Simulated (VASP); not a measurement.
# SrHI (P1) in VASP: notebook, part 2 of 2

VASP 6.6.1.

### Step 3. Single point, PBEsol

INCAR reads:

```
SYSTEM = SrHI
ALGO     = Normal         ! electronic algorithm
EDIFF    = 1E-6           ! SCF threshold, eV
ENCUT    = 520            ! plane-wave cutoff, eV
GGA      = PS             ! functional
ISIF     = 2              ! what is computed and relaxed
ISMEAR   = -1             ! smearing method
LASPH    = .TRUE.         ! aspherical terms in the spheres
LCHARG   = .FALSE.        ! write CHGCAR
LREAL    = Auto         
LWAVE    = .FALSE.        ! write WAVECAR
NBANDS   = 69             ! bands
NELM     = 100            ! most SCF steps
PREC     = Accurate       ! precision mode
SIGMA    = 0.2241         ! smearing width, eV
```

KPOINTS reads:

```
Automatic mesh
0
Gamma
  2 1 2
  0.5 0 0.5
```

POSCAR reads:

```
SrHI
1.0
   -4.5120963847      4.5120963847      0.0000000000
    0.0000000000      0.0000000000     -8.7227669756
   -4.5120963847     -9.0241927693      0.0000000000
Sr H I
6 6 6
Direct
    0.5127967437      0.7993522032      0.4988241551
    0.8533309882      0.7930302414      0.1678586335
    0.1649908608      0.8139849454      0.8309663655
   -0.0025679121      0.1947944964      0.4964082049
    0.3324272959      0.2003384941      0.1550363601
    0.6656252609      0.1842821211      0.8367223004
    0.3421662279     -0.0196901970      0.6673953177
    0.6285756682     -0.0798373959      0.2457192634
   -0.0586609809      0.0594271292     -0.0400350490
    0.1998799648     -0.0337212952      0.2699896521
    0.5466837267      0.0717186418     -0.0118624830
    0.7902747110     -0.0394723373      0.6948227755
    0.4939785878      0.2875958978      0.5076888445
    0.8331443627      0.3047277323      0.1696874951
    0.1731171648      0.2986910011      0.8362883558
   -0.0014387252      0.7041928344      0.5036106220
    0.3298616740      0.7055324322      0.1689632198
    0.6533747838      0.7094066616      0.8249365002
```

Potentials or basis: VASP PAW PBE potentials, release 64 (Sr_sv, H, I).

Run with:

```sh
$ cat potpaw_PBE.64/Sr_sv/POTCAR potpaw_PBE.64/H/POTCAR potpaw_PBE.64/I/POTCAR > POTCAR
$ mpirun -np 1 vasp_std > vasp.out
```

OUTCAR:

```text
SYSTEM = SrHI
   EDIFF = 1E-6
   ENCUT = 520
   GGA = PS
   ISIF = 2
   ISMEAR = -1
   LASPH = .TRUE.
   LREAL = Auto
   NELM = 100
   PREC = Accurate

 ion  position               nearest neighbor table
   1  0.513  0.799  0.499-  12 2.61   7 2.78  10 2.92  16 3.19  18 3.22  17 3.26  16 3.40  13 4.26
                             3 4.44   2 4.47   2 4.52   3 4.57   4 4.64   6 4.66   4 4.76   5 4.80
   2  0.853  0.793  0.168-   8 2.15  10 2.61  17 3.13  16 3.31  18 3.37  17 3.43  14 4.26   3 4.45
                             1 4.47   1 4.52   3 4.63   6 4.66   4 4.71   5 4.72   5 4.84
   3  0.165  0.814  0.831-  12 2.68   7 2.70  18 3.27  16 3.28  17 3.37  18 3.37  15 4.23   1 4.44
                             2 4.45   6 4.53   6 4.55   1 4.57   5 4.58   4 4.61   2 4.63
   4  0.997  0.195  0.496-   7 2.99  13 3.24  14 3.27  13 3.35  15 3.38  16 4.28   5 4.54   6 4.55
                             6 4.57   5 4.59   3 4.61   1 4.64   2 4.71   1 4.76
   5  0.332  0.200  0.155-  10 2.62  11 2.72   9 2.92  15 3.17  14 3.28  14 3.36  13 3.46  17 4.32
                             6 4.38   6 4.45   4 4.54   3 4.58   4 4.59   2 4.72   1 4.80   2 4.84
   6  0.666  0.184  0.837-   9 2.11  11 2.15  12 2.69   7 2.85  13 3.28  15 3.30  14 3.36  15 3.39
                            18 4.14   5 4.38   5 4.45   3 4.53   3 4.55   4 4.55   4 4.57   2 4.66
   7  0.342  0.980  0.667-   3 2.70   1 2.78   6 2.85   4 2.99
   8  0.629  0.920  0.246-   2 2.15
   9  0.941  0.059  0.960-   6 2.11   5 2.92
  10  0.200  0.966  0.270-   2 2.61   5 2.62   1 2.92
  11  0.547  0.072  0.988-   6 2.15   5 2.72
  12  0.790  0.961  0.695-   1 2.61   3 2.68   6 2.69
  13  0.494  0.288  0.508-   4 3.24   6 3.28   4 3.35   5 3.46   1 4.26
  14  0.833  0.305  0.170-   4 3.27   5 3.28   6 3.36   5 3.36   2 4.26
  15  0.173  0.299  0.836-   5 3.17   6 3.30   4 3.38   6 3.39   3 4.23
  16  0.999  0.704  0.504-   1 3.19   3 3.28   2 3.31   1 3.40   4 4.28
  17  0.330  0.706  0.169-   2 3.13   1 3.26   3 3.37   2 3.43   5 4.32
  18  0.653  0.709  0.825-   1 3.22   3 3.27   2 3.37   3 3.37   6 4.14

  LATTYP: Found a base centered orthorhombic cell.
 ALAT       =     6.3810679020
 B/A-ratio  =     3.0000000000
 C/A-ratio  =     1.3669760469

  Lattice vectors:

 A1 = (   9.0241927694,   4.5120963846,   0.0000000000)
 A2 = (  -4.5120963847,  -9.0241927693,   0.0000000000)
 A3 = (   0.0000000000,   0.0000000000,  -8.7227669756)

Analysis of symmetry for initial positions (statically):
=====================================================================
 Subroutine PRICEL returns:
 Original cell was already a primitive cell.

 Routine SETGRP: Setting up the symmetry group for a
 base centered orthorhombic supercell.

 Subroutine GETGRP returns: Found  1 space group operations
 (whereof  1 operations were pure point group operations)
 out of a pool of  8 trial point group operations.

The static configuration has the point symmetry C_1 .

Analysis of symmetry for dynamics (positions and initial velocities):
=====================================================================
 Subroutine PRICEL returns:
 Original cell was already a primitive cell.

 Routine SETGRP: Setting up the symmetry group for a
 base centered orthorhombic supercell.

 Subroutine GETGRP returns: Found  1 space group operations
 (whereof  1 operations were pure point group operations)
 out of a pool of  8 trial point group operations.

The dynamic configuration has the point symmetry C_1 .

 Subroutine INISYM returns: Found  1 space group operations
 (whereof  1 operations are pure point group operations),
 and found     1 'primitive' translations
[... 88 lines left out ...]
   k-points           NKPTS =      4   k-points in BZ     NKDIM =      4   number of bands    NBANDS=     69
   number of dos      NEDOS =    301   number of ions     NIONS =     18
   total plane-waves  NPLWV = 268800
   dimension x,y,z NGX =    48 NGY =   70 NGZ =   80
   dimension x,y,z NGXF=    96 NGYF=  140 NGZF=  160
   ions per type =               6   6   6
   NGX,Y,Z   is equivalent  to a cutoff of  12.51, 13.34, 13.18 a.u.
   NGXF,Y,Z  is equivalent  to a cutoff of  25.01, 26.68, 26.36 a.u.
 SYSTEM =  SrHI
   PREC   = accura    normal or accurate (medium, high low for compatibility)
   ISTART =      0    job   : 0-new  1-cont  2-samecut
   ICHARG =      2    charge: 1-file 2-atom 10-const
   ISPIN  =      1    spin polarized calculation?
   LNONCOLLINEAR =      F non collinear calculations
   LSORBIT =      F    spin-orbit coupling
   LASPH  =      T    aspherical Exc in radial PAW
   ENCUT  =  520.0 eV  38.22 Ry    6.18 a.u.  11.86 16.22 18.76*2*pi/ulx,y,z
   NELM   =    100;   NELMIN=  2; NELMDL= -5     # of ELM steps
   EDIFF  = 0.1E-05   stopping-criterion for ELM
   LREAL  =      T    real-space projection
   EDIFFG = 0.1E-04   stopping-criterion for IOM
   NSW    =      0    number of steps for IOM
   IBRION =     -1    ionic relax: 0-MD 1-quasi-New 2-CG
   NFREE  =      0    steps in history (QN), initial steepest desc. (CG)
   ISIF   =      2    stress and relaxation
   ISYM   =      2    0-nonsym 1-usesym 2-fastsym
   POTIM  = 0.5000    time-step for ionic-motion
   TEBEG  =    0.0;   TEEND  =   0.0 temperature during run
   PSTRESS=    0.0 pullay stress
   NELECT =     108.0000    total number of electrons
   NUPDOWN=      -1.0000    fix difference up-down
   EMIN   =  10.00;   EMAX   =-10.00  energy-range for DOS
   EFERMI =   0.00;   METHOD = LEGACY
   ISMEAR =    -1;   SIGMA  =   0.22  broadening in eV -4-tet -1-fermi 0-gaus
   EFERMI_NEDOS =   21; number of points for ismear=-14 and -15
   IALGO  =     38    algorithm
   IMIX   =      4    mixing-type and parameters
     AMIX     =   0.40;   BMIX     =  1.00
     AMIX_MAG =   1.60;   BMIX_MAG =  1.00
  volume/ion in A,a.u.               =      29.60       199.74
  Fermi-wavevector in a.u.,A,eV,Ry     =   0.961698  1.817345 12.583523  0.924863
  Thomas-Fermi vector in A             =   2.091092
   LORBIT       =      0    0 simple, 1 ext, 2 COOP (PROOUT), +10 PAW based schemes
   GGA     = PS    functional components
   LHFCALC =     F    Hartree Fock is set to
   AEXX    =    0.0000 exact exchange contribution
   IVDW    =     0    specifies the selected vdW correction
   LEPSILON=     F    determine dielectric tensor
   LRPA    =     F    only Hartree local field effects (RPA)
 non-spin polarized calculation
  energy-cutoff  :      520.00
  volume of cell :      532.76
 maximum number of plane-waves:     14349
   NGX = 23   NGY = 33   NGZ = 37

 number of electron     108.0000000 magnetization

 Free energy of the ion-electron system (eV)
  ---------------------------------------------------
  ext. energy  EPLUGINS =         0.00000000
  ---------------------------------------------------
  free energy    TOTEN  =       -57.42084047 eV

  energy without entropy =      -57.38551345  energy(sigma->0) =      -57.40317696

 E-fermi :   3.2298     XC(G=0):  -8.1529

 val. band max:        1.9359955637   @ k =   0.2500   0.0000   0.5000
 cond. band min:       4.5829280618   @ k =  -0.2500   0.0000   0.0000
 fundamental gap:      2.6469324981
 Fermi energy:         3.2297840158

 k-point     1 :       0.2500    0.0000    0.2500
  band No.  band energies     occupation
      1     -33.8282      2.00000
      2     -33.1573      2.00000
      3     -33.1031      2.00000
      4     -32.9090      2.00000
      5     -32.6256      2.00000
      6     -31.8869      2.00000
[... 265 lines left out ...]
     65       5.9893      0.00001
     66       6.0607      0.00001
 [bands above 66 left out]

------------------------ aborting loop because EDIFF is reached ----------------------------------------

  FORCE on cell =-STRESS in cart. coord.  units (eV):
  Direction    XX          YY          ZZ          XY          YZ          ZX
  --------------------------------------------------------------------------------------
  -------------------------------------------------------------------------------------
  Total       -3.0433755     -3.5150243     -5.1375053     -0.7627177     -0.6210961     -0.0751039
  in kB       -9.1523763    -10.5707706    -15.4500754     -2.2937292     -1.8678290     -0.2258607
  external PRESSURE =     -11.7244074 kB  Pullay stress =       0.0000000 kB

 VOLUME and BASIS-vectors are now :
 -----------------------------------------------------------------------------
  energy-cutoff  :      520.00
  volume of cell :      532.76
      direct lattice vectors                 reciprocal lattice vectors
    -4.512096385  4.512096385  0.000000000    -0.147750981  0.073875490  0.000000000
     0.000000000  0.000000000 -8.722766976     0.000000000  0.000000000 -0.114642521
    -4.512096385 -9.024192769  0.000000000    -0.073875490 -0.073875490  0.000000000

 POSITION                                       TOTAL-FORCE (eV/Angst)
 -----------------------------------------------------------------------------------
     -4.56453     -2.18770     -6.97256         0.241986     -0.258219     -1.197619
     -4.60771      2.33552     -6.91742         0.292801      0.390124     -0.621792
     -4.49386     -6.75435     -7.10020         0.246768     -0.061929     -1.159675
     -6.74035      0.02083     -1.69915        -0.329625     -0.181946      0.831472
     -2.19948      0.10087     -1.74751         0.093278      0.014924      1.227365
     -6.77874     -4.54738     -1.60745         0.572427      0.553150      0.248408
[... 10 lines left out ...]
     -2.25075     -0.03639     -6.15419         0.285236      0.686208      1.493517
     -6.67028     -4.49630     -6.18799        -0.318538     -0.322978      0.906387
 -----------------------------------------------------------------------------------
    total drift:                                0.002537     -0.002413      0.010826

  FREE ENERGIE OF THE ION-ELECTRON SYSTEM (eV)
  ---------------------------------------------------
  free  energy   TOTEN  =       -57.4208404669 eV

  energy  without entropy=      -57.3855134453  energy(sigma->0) =      -57.40317696
```

Run time: 3.5 min. Hardware: 1 thread of Intel Xeon 6975P-C (Granite Rapids), shared host; peak memory 0.58 GiB.

What came out:

* Free energy: -57.4208 eV
* Pressure: -1.2 GPa
* Largest force: 1.668 eV/Å
* Band gap on the k mesh: 2.65 eV

Forces in eV/Å, atoms in the order of the input:
```
Sr   0.242 -0.258 -1.198
Sr   0.293  0.390 -0.622
Sr   0.247 -0.062 -1.160
Sr  -0.330 -0.182  0.831
Sr   0.093  0.015  1.227
Sr   0.572  0.553  0.248
H    0.311 -0.078 -0.169
H   -0.581 -0.878 -1.165
H   -1.237  0.040  0.931
H   -0.101 -0.614 -0.494
H    0.253 -0.943  0.802
H    0.013  0.703 -0.352
I    0.135  0.478 -0.434
I   -0.404 -0.185 -0.669
I    0.644  0.412 -0.781
I   -0.117  0.244  0.604
I    0.285  0.686  1.494
I   -0.319 -0.323  0.906
```

Stress tensor (GPa, compression positive):
```
-0.92 -0.23 -0.02
-0.23 -1.06 -0.19
-0.02 -0.19 -1.55
```

Levels at points of the mesh, in eV from the valence-band top:
| k point | band 52 | band 53 | band 54 | band 55 | band 56 | band 57 |
| --- | --- | --- | --- | --- | --- | --- |
| (0.25, 0.00, 0.25) | -0.38 | -0.22 | -0.03 | 2.67 | 2.83 | 2.88 |

Caveat: the k points lie up to 0.72 Å⁻¹ apart; the atoms stand as in a frame of molecular dynamics; the PAW data sets were made with another functional, which shifts forces and pressure a little; spin-orbit coupling is left out, which moves the levels of the heavy elements; a shifted mesh leaves out Γ, where band edges can lie.

### Step 4. Single point, PBEsol

INCAR reads:

```
SYSTEM = SrHI
PREC = Accurate
ENCUT = 520
EDIFF = 1E-6
ISMEAR = -1
SIGMA = 0.2241
LREAL = Auto
LASPH = .TRUE.
NELM = 100
ALGO = Normal
ISIF = 2
LWAVE = .FALSE.
LCHARG = .TRUE.
GGA = PS
LELF = .TRUE.
LVHAR = .TRUE.
NBANDS = 69
```

KPOINTS is that of step 3.

POSCAR reads:

```
SrHI
1.0
   -4.5120963847      4.5120963847      0.0000000000
    0.0000000000      0.0000000000     -8.7227669756
   -4.5120963847     -9.0241927693      0.0000000000
Sr H I
6 6 6
Direct
    0.5186492339      0.8000643625      0.4982556832
    0.8628051504      0.7903677834      0.1681690583
    0.1639323728      0.8217319137      0.8297332358
   -0.0035797846      0.1915152617      0.4949004061
    0.3319105368      0.1994423335      0.1493642000
    0.6649555057      0.1761976451      0.8380163774
    0.3174631504     -0.0192879164      0.6577365405
    0.6276474965     -0.0535937738      0.2589951323
    0.0004159929      0.0370813528     -0.0183229685
    0.1999165332     -0.0223413053      0.2670502203
    0.5161337735      0.0623359539      0.0025127271
    0.7952715015     -0.0385008565      0.6796633032
    0.4911375580      0.2818730578      0.5112058350
    0.8332417305      0.3073896170      0.1713314464
    0.1759611495      0.2984893449      0.8373919817
   -0.0019834092      0.7058660420      0.5053181801
    0.3282218597      0.7074726423      0.1697732646
    0.6470624925      0.7134606504      0.8210761364
```

Run with:

```sh
$ cat potpaw_PBE.64/Sr_sv/POTCAR potpaw_PBE.64/H/POTCAR potpaw_PBE.64/I/POTCAR > POTCAR
$ mpirun -np 1 vasp_std > vasp.out
```

Run time: 3.5 min. Hardware: 1 thread of Intel Xeon 6975P-C (Granite Rapids), shared host; peak memory 0.58 GiB.

Results (log left out):

* Free energy: -58.3498 eV
* Pressure: -1.5 GPa
* Largest force: 1.612 eV/Å
* Band gap on the k mesh: 2.77 eV (least direct gap 2.81 eV)

Forces in eV/Å, atoms in the order of the input:
```
Sr   0.464 -0.190 -1.269
Sr   0.533 -0.343 -1.136
Sr   0.146 -0.211 -1.185
Sr  -0.195 -0.218  0.986
Sr  -0.157 -0.333  1.352
Sr  -0.212  0.083  1.003
H    0.101 -0.088 -0.236
H   -0.693 -0.358 -0.551
H   -0.065 -0.007  0.383
H   -0.048 -0.713 -0.295
H    0.231  0.008  0.508
H   -0.074  0.437 -0.412
I    0.032  0.480 -0.513
I   -0.269  0.031 -0.672
I    0.811  0.494 -0.827
I   -0.132  0.405  0.703
I   -0.030  0.879  1.351
I   -0.443 -0.355  0.811
```

Stress tensor (GPa, compression positive):
```
-1.24 -0.15 -0.09
-0.15 -1.50 -0.23
-0.09 -0.23 -1.86
```

Levels at points of the mesh, in eV from the valence-band top:
```tsv
k point	band 52	band 53	band 54	band 55	band 56	band 57
(0.25, 0.00, 0.25)	-0.49	-0.20	0.00	2.84	2.93	3.01
```

Caveat: the k points lie up to 0.72 Å⁻¹ apart; the atoms stand as in a frame of molecular dynamics; the PAW data sets were made with another functional, which shifts forces and pressure a little; spin-orbit coupling is left out, which moves the levels of the heavy elements; a shifted mesh leaves out Γ, where band edges can lie.

### Step 5. The runs side by side

| cell | gap on the mesh (eV) | pressure (GPa) | largest force (eV/Å) |
| --- | --- | --- | --- |
| as given, atomic positions A | 2.78 | -2.1 | 1.37 |
| as given, atomic positions B | 2.65 | -1.2 | 1.67 |
| as given, atomic positions C | 2.77 | -1.5 | 1.61 |

Alike in all rows: task single point; level PBEsol; potentials or basis VASP PAW PBE potentials, release 64 (Sr_sv, H, I); no spin polarisation; k mesh 2 × 1 × 2, shifted; cutoff (eV) 520; smearing fermi-dirac 0.2241 eV.

Caveats: all runs use coarse meshes; the atoms stand as in a frame of molecular dynamics; the PAW data sets were made with another functional, which shifts forces and pressure a little; spin-orbit coupling is left out, which moves the levels of the heavy elements; a shifted mesh leaves out Γ, where band edges can lie.

Total energies depend on the potentials used, so only differences within one code and one set of settings carry meaning.
